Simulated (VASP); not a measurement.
# AlCr2C (P6_3/mmc) in VASP: elastic constants with LDA

Aim: the elastic constants of AlCr2C with LDA.

Program: VASP 6.6.1. These are calculated values, not measurements. Logs are shortened: lines on timing, memory, paths and dates and some standing lists are left out, and cuts for length are marked.

## Step 1: The cell of the first run

Symmetry: P6_3/mmc, No. 194, hexagonal system. The conventional cell has a = 2.790 Å, b = 2.790 Å, c = 12.475 Å, α = 90.00°, β = 90.00°, γ = 120.00°. Within 3.5 Å of Al (site symmetry -6m2) lie 6 Cr at 2.62 Å and 6 Al at 2.79 Å. Cr (site symmetry 3m) has 3 C at 1.93 Å within 2.6 Å. C (site symmetry -3m) has 6 Cr at 1.93 Å within 2.6 Å.

## Step 2: Elastic constants, LDA

The input, INCAR:

```
SYSTEM = AlCr2C
PREC     = Accurate       ! precision mode
ENCUT    = 600            ! plane-wave cutoff, eV
EDIFF    = 1E-8           ! SCF threshold, eV
ISMEAR   = 1              ! smearing method
SIGMA    = 0.25           ! smearing width, eV
LREAL    = .False.        ! projectors in reciprocal space
LASPH    = .True.         ! aspherical terms in the spheres
NELM     = 100            ! most SCF steps
ALGO     = Normal         ! electronic algorithm
ISIF     = 3              ! what is computed and relaxed
LWAVE    = .False.        ! write WAVECAR
LCHARG   = .True.         ! write CHGCAR
IBRION   = 6              ! ionic algorithm
NFREE    = 2            
POTIM    = 0.015          ! step
NSW      = 1              ! ionic steps
KPAR     = 8
```

The input, KPOINTS:

```
regular mesh
0
Gamma
  21 21 4
  0 0 0
```

The input, POSCAR:

```
AlCr2C
1.0
    2.7901223424      0.0000000000      0.0000000000
   -1.3950611712      2.4163168282      0.0000000000
    0.0000000000      0.0000000000     12.4745964010
Al Cr C
2 4 2
Direct
    0.6666666667      0.3333333333      0.2500000000
    0.3333333333      0.6666666667      0.7500000000
    0.3333333333      0.6666666667      0.4152692579
    0.6666666667      0.3333333333      0.9152692579
    0.6666666667      0.3333333333      0.5847307421
    0.3333333333      0.6666666667      0.0847307421
    0.0000000000      0.0000000000      0.5000000000
    0.0000000000      0.0000000000      0.0000000000
```

Potentials or basis: VASP PAW LDA potentials, release 64 (Al, Cr_pv, C).

Started as:

```console
$ cat potpaw_LDA.64/Al/POTCAR potpaw_LDA.64/Cr_pv/POTCAR potpaw_LDA.64/C/POTCAR > POTCAR
$ mpirun -np 8 vasp_std > vasp.out
```

OUTCAR:

```text
SYSTEM = AlCr2C
   PREC = Accurate
   ENCUT = 600
   EDIFF = 1E-8
   ISMEAR = 1
   LREAL = .False.
   LASPH = .True.
   NELM = 100
   ISIF = 3
   IBRION = 6
   NFREE = 2
   POTIM = 0.015
   NSW = 1

 ion  position               nearest neighbor table
   1  0.667  0.333  0.250-   3 2.62   6 2.62   3 2.62   6 2.62   3 2.62   6 2.62
   2  0.333  0.667  0.750-   4 2.62   5 2.62   4 2.62   5 2.62   4 2.62   5 2.62
   3  0.333  0.667  0.415-   7 1.93   7 1.93   7 1.93   1 2.62   1 2.62   1 2.62   5 2.66   5 2.66
                             5 2.66
   4  0.667  0.333  0.915-   8 1.93   8 1.93   8 1.93   2 2.62   2 2.62   2 2.62   6 2.66   6 2.66
                             6 2.66
   5  0.667  0.333  0.585-   7 1.93   7 1.93   7 1.93   2 2.62   2 2.62   2 2.62   3 2.66   3 2.66
                             3 2.66
   6  0.333  0.667  0.085-   8 1.93   8 1.93   8 1.93   1 2.62   1 2.62   1 2.62   4 2.66   4 2.66
                             4 2.66
   7  0.000  0.000  0.500-   3 1.93   5 1.93   5 1.93   3 1.93   5 1.93   3 1.93
   8  0.000  0.000  0.000-   4 1.93   6 1.93   4 1.93   6 1.93   4 1.93   6 1.93

  LATTYP: Found a hexagonal cell.
 ALAT       =     2.7901223424
 C/A-ratio  =     4.4709854516

  Lattice vectors:

 A1 = (   2.7901223424,   0.0000000000,   0.0000000000)
 A2 = (  -1.3950611712,   2.4163168282,   0.0000000000)
 A3 = (   0.0000000000,   0.0000000000,  12.4745964010)

Analysis of symmetry for initial positions (statically):
=====================================================================
 Subroutine PRICEL returns:
 Original cell was already a primitive cell.

 Routine SETGRP: Setting up the symmetry group for a
 hexagonal supercell.

 Subroutine GETGRP returns: Found 24 space group operations
 (whereof 12 operations were pure point group operations)
 out of a pool of 24 trial point group operations.

The static configuration has the point symmetry D_3d.
 The point group associated with its full space group is D_6h.

Analysis of symmetry for dynamics (positions and initial velocities):
=====================================================================
 Subroutine PRICEL returns:
 Original cell was already a primitive cell.

 Routine SETGRP: Setting up the symmetry group for a
 hexagonal supercell.

 Subroutine GETGRP returns: Found 24 space group operations
 (whereof 12 operations were pure point group operations)
 out of a pool of 24 trial point group operations.

The dynamic configuration has the point symmetry D_3d.
 The point group associated with its full space group is D_6h.

 Subroutine INISYM returns: Found 24 space group operations
 (whereof 12 operations are pure point group operations),
 and found     1 'primitive' translations

----------------------------------------------------------------------------------------

                                     Primitive cell

  volume of cell :      84.1015

  direct lattice vectors                    reciprocal lattice vectors
     2.790122342  0.000000000  0.000000000     0.358407223  0.206926507  0.000000000
    -1.395061171  2.416316828  0.000000000     0.000000000  0.413853013  0.000000000
     0.000000000  0.000000000 12.474596401     0.000000000  0.000000000  0.080162914

  length of vectors
     2.790122342  2.790122342 12.474596401     0.413853013  0.413853013  0.080162914

  position of ions in fractional coordinates (direct lattice)
     0.666666667  0.333333333  0.250000000
     0.333333333  0.666666667  0.750000000
     0.333333333  0.666666667  0.415269258
     0.666666667  0.333333333  0.915269258
     0.666666667  0.333333333  0.584730742
     0.333333333  0.666666667  0.084730742
     0.000000000  0.000000000  0.500000000
     0.000000000  0.000000000  0.000000000

  ion indices of the primitive-cell ions
   primitive index   ion index
                 1           1
                 2           2
[... 116 lines left out ...]
   NGX = 11   NGY = 11   NGZ = 49

--------------------------------------- Ionic step        1  -------------------------------------------

 number of electron      61.9999993 magnetization

 Free energy of the ion-electron system (eV)
  ---------------------------------------------------
  ext. energy  EPLUGINS =         0.00000000
  ---------------------------------------------------
  free energy    TOTEN  =       -73.04160177 eV

  energy without entropy =      -73.05459536  energy(sigma->0) =      -73.04593296

------------------------ aborting loop because EDIFF is reached ----------------------------------------

  FORCE on cell =-STRESS in cart. coord.  units (eV):
  Direction    XX          YY          ZZ          XY          YZ          ZX
  --------------------------------------------------------------------------------------
  -------------------------------------------------------------------------------------
  Total        0.3038251      0.3038251      0.2180520     -0.0000000      0.0000000      0.0000000
  in kB        5.7880273      5.7880273      4.1540057     -0.0000000      0.0000000      0.0000000
  external PRESSURE =       5.2433534 kB  Pullay stress =       0.0000000 kB
[... 107 lines left out ...]
  FREE ENERGIE OF THE ION-ELECTRON SYSTEM (eV)
  ---------------------------------------------------
  free  energy   TOTEN  =       -73.0086425815 eV

  energy  without entropy=      -73.0210571836  energy(sigma->0) =      -73.01278078

[... ionic steps 4 to 22 ...]

--------------------------------------- Ionic step       23  -------------------------------------------

 number of electron      61.9999993 magnetization

------------------------ aborting loop because EDIFF is reached ----------------------------------------
[... 79 lines left out ...]
--------------------------------------- Ionic step       25  -------------------------------------------

 number of electron      61.9999993 magnetization

 Free energy of the ion-electron system (eV)
  ---------------------------------------------------
  ext. energy  EPLUGINS =         0.00000000
  ---------------------------------------------------
  free energy    TOTEN  =       -73.03926018 eV

  energy without entropy =      -73.05222866  energy(sigma->0) =      -73.04358301

 E-fermi :  10.4531     XC(G=0): -12.9782

 val. band max:       10.4497524933   @ k =   0.3810   0.0000   0.2500
 cond. band min:      10.4566139719   @ k =   0.3810   0.0476   0.5000
 fundamental gap:      0.0068614785
 Fermi energy:        10.4530861165

 k-point     1 :       0.0000    0.0000    0.0000
  band No.  band energies     occupation
      1     -32.6003      2.00000
      2     -32.5983      2.00000
      3     -32.3191      2.00000
      4     -32.3191      2.00000
      5     -32.3189      2.00000
      6     -32.3189      2.00000
[... 949 lines left out ...]
     36      11.2170     -0.00014
     37      11.5808     -0.00000

 [... further k-points ...]

------------------------ aborting loop because EDIFF is reached ----------------------------------------

  FORCE on cell =-STRESS in cart. coord.  units (eV):
  Direction    XX          YY          ZZ          XY          YZ          ZX
  --------------------------------------------------------------------------------------
  -------------------------------------------------------------------------------------
  Total        0.3109855      0.3109855      0.2192973      0.0000000      0.0000000      0.0000000
  in kB        5.9244365      5.9244365      4.1777292      0.0000000      0.0000000      0.0000000
  external PRESSURE =       5.3422007 kB  Pullay stress =       0.0000000 kB
[... 23 lines left out ...]
  FREE ENERGIE OF THE ION-ELECTRON SYSTEM (eV)
  ---------------------------------------------------
  free  energy   TOTEN  =       -73.0392601796 eV

  energy  without entropy=      -73.0522286589  energy(sigma->0) =      -73.04358301

 INTERNAL STRAIN TENSORS FROM STRAINED CELLS
 ============================================

 INTERNAL STRAIN TENSOR FOR ION    1 for displacements in x,y,z  (eV/Angst):
          X           Y           Z          XY          YZ          ZX
  --------------------------------------------------------------------------------
  x    -0.00000     0.00000    -0.00000     1.90686     0.00000    -0.00000
  y     1.90993    -1.91573     0.00000     0.00001    -0.00001    -0.00000
  z     0.00000    -0.00000    -0.00000    -0.00000     0.00326    -0.00000

 INTERNAL STRAIN TENSORS FROM DISPLACED ATOMS
 ============================================

 INTERNAL STRAIN TENSOR FOR ION    1 for displacements in x,y,z  (eV/Angst):
          X           Y           Z          XY          YZ          ZX
  --------------------------------------------------------------------------------
  x     0.00000     0.00000     0.00000     1.91728     0.00000     0.00000
  y     1.91728    -1.91728    -0.00000     0.00000     0.00000     0.00000
  z    -0.00000    -0.00000    -0.00000    -0.00000     0.00000     0.00000

 INTERNAL STRAIN TENSOR FOR ION    8 for displacements in x,y,z  (eV/Angst):
          X           Y           Z          XY          YZ          ZX
  --------------------------------------------------------------------------------
  x     0.00000     0.00000     0.00000     0.00000     0.00000     0.00000
  y     0.00000     0.00000     0.00000     0.00000     0.00000     0.00000
  z     0.00000     0.00000     0.00000     0.00000     0.00000     0.00000

 Eigenvectors and eigenvalues of the dynamical matrix
 ----------------------------------------------------

   1 f  =   21.587468 THz   135.638059 2PiTHz  720.080410 cm-1    89.278552 meV
             X         Y         Z           dx          dy          dz
      1.395061  0.805439  3.118649    -0.000000    0.000000    0.000000
     -0.000000  1.610878  9.355947    -0.000000    0.000000    0.000000
     -0.000000  1.610878  5.180316     0.000000    0.000000    0.154551
      1.395061  0.805439 11.417615    -0.000000    0.000000   -0.154551
      1.395061  0.805439  7.294280     0.000000    0.000000    0.154551
     -0.000000  1.610878  1.056982    -0.000000    0.000000   -0.154551
      0.000000  0.000000  6.237298    -0.000000   -0.000000   -0.672479
      0.000000  0.000000  0.000000     0.000000   -0.000000    0.672479
[... 243 lines left out ...]
  24 f/i=    0.004222 THz     0.026529 2PiTHz    0.140839 cm-1     0.017462 meV
             X         Y         Z           dx          dy          dz
      1.395061  0.805439  3.118649     0.068749    0.298906    0.000000
     -0.000000  1.610878  9.355947     0.068749    0.298906    0.000000
     -0.000000  1.610878  5.180316     0.095613    0.415707    0.000000
      1.395061  0.805439 11.417615     0.095613    0.415707    0.000000
      1.395061  0.805439  7.294280     0.095613    0.415707    0.000000
     -0.000000  1.610878  1.056982     0.095613    0.415707    0.000000
      0.000000  0.000000  6.237298     0.045948    0.199772    0.000000
      0.000000  0.000000  0.000000     0.045948    0.199772    0.000000

--------------------------------------------------------------------------------------------------------

 ELASTIC MODULI CONTR FROM IONIC RELAXATION (kBar)
 Direction    XX          YY          ZZ          XY          YZ          ZX
 --------------------------------------------------------------------------------
 XX        -494.3092   -329.5895   -456.6608      0.0000      0.0000      0.0000
 YY        -329.5895   -494.3092   -456.6608     -0.0000     -0.0000      0.0000
 ZZ        -456.6608   -456.6608   -506.2251     -0.0000     -0.0000      0.0000
 XY           0.0000     -0.0000     -0.0000    -82.3599      0.0000      0.0000
 YZ           0.0000     -0.0000     -0.0000      0.0000   -541.6025      0.0000
 ZX           0.0000      0.0000      0.0000      0.0000      0.0000   -541.6024
 --------------------------------------------------------------------------------

 TOTAL ELASTIC MODULI (kBar)
 Direction    XX          YY          ZZ          XY          YZ          ZX
 --------------------------------------------------------------------------------
 XX        4129.0068    965.7138   1260.6743      0.0000      0.0000      0.0000
 YY         965.7138   4129.0068   1260.6743     -0.0000     -0.0000      0.0000
 ZZ        1260.6743   1260.6743   3991.7284     -0.0000     -0.0000      0.0000
 XY           0.0000     -0.0000     -0.0000   1581.6465      0.0000      0.0000
 YZ           0.0000     -0.0000     -0.0000      0.0000   1581.3393      0.0000
 ZX           0.0000      0.0000      0.0000      0.0000      0.0000   1581.3394
 --------------------------------------------------------------------------------
```

It took 66 min on 8 MPI ranks of Intel Xeon Platinum 8488C (Sapphire Rapids), shared host; peak memory 3.9 GiB.

What came out:

- Elastic constants C11, C12, C44: 413, 97, 158 GPa
- Voigt bulk modulus: 214 GPa
- Highest phonon frequency at Γ, LO-TO splitting left out: 720 cm⁻¹

Phonon frequencies in cm⁻¹ (negative: imaginary):
| q point | frequencies |
| --- | --- |
| (0.000, 0.000, 0.000) | 0 0 0 104 104 167 167 170 196 196 276 281 281 286 286 357 374 397 710 710 712 712 720 720 |

Elastic tensor in Voigt notation (GPa, in the Cartesian axes of the cell as first typed):
```
413  97 126   0   0   0
 97 413 126   0   0   0
126 126 399   0   0   0
  0   0   0 158   0   0
  0   0   0   0 158   0
  0   0   0   0   0 158
```

Clamped-ion elastic tensor (GPa):
```
462 130 172   0   0   0
130 462 172   0   0   0
172 172 450   0   0   0
  0   0   0 212   0   0
  0   0   0   0 212   0
  0   0   0   0   0 166
```

Spin polarisation is off, so any magnetic state and its effect on volume and gap are missing.
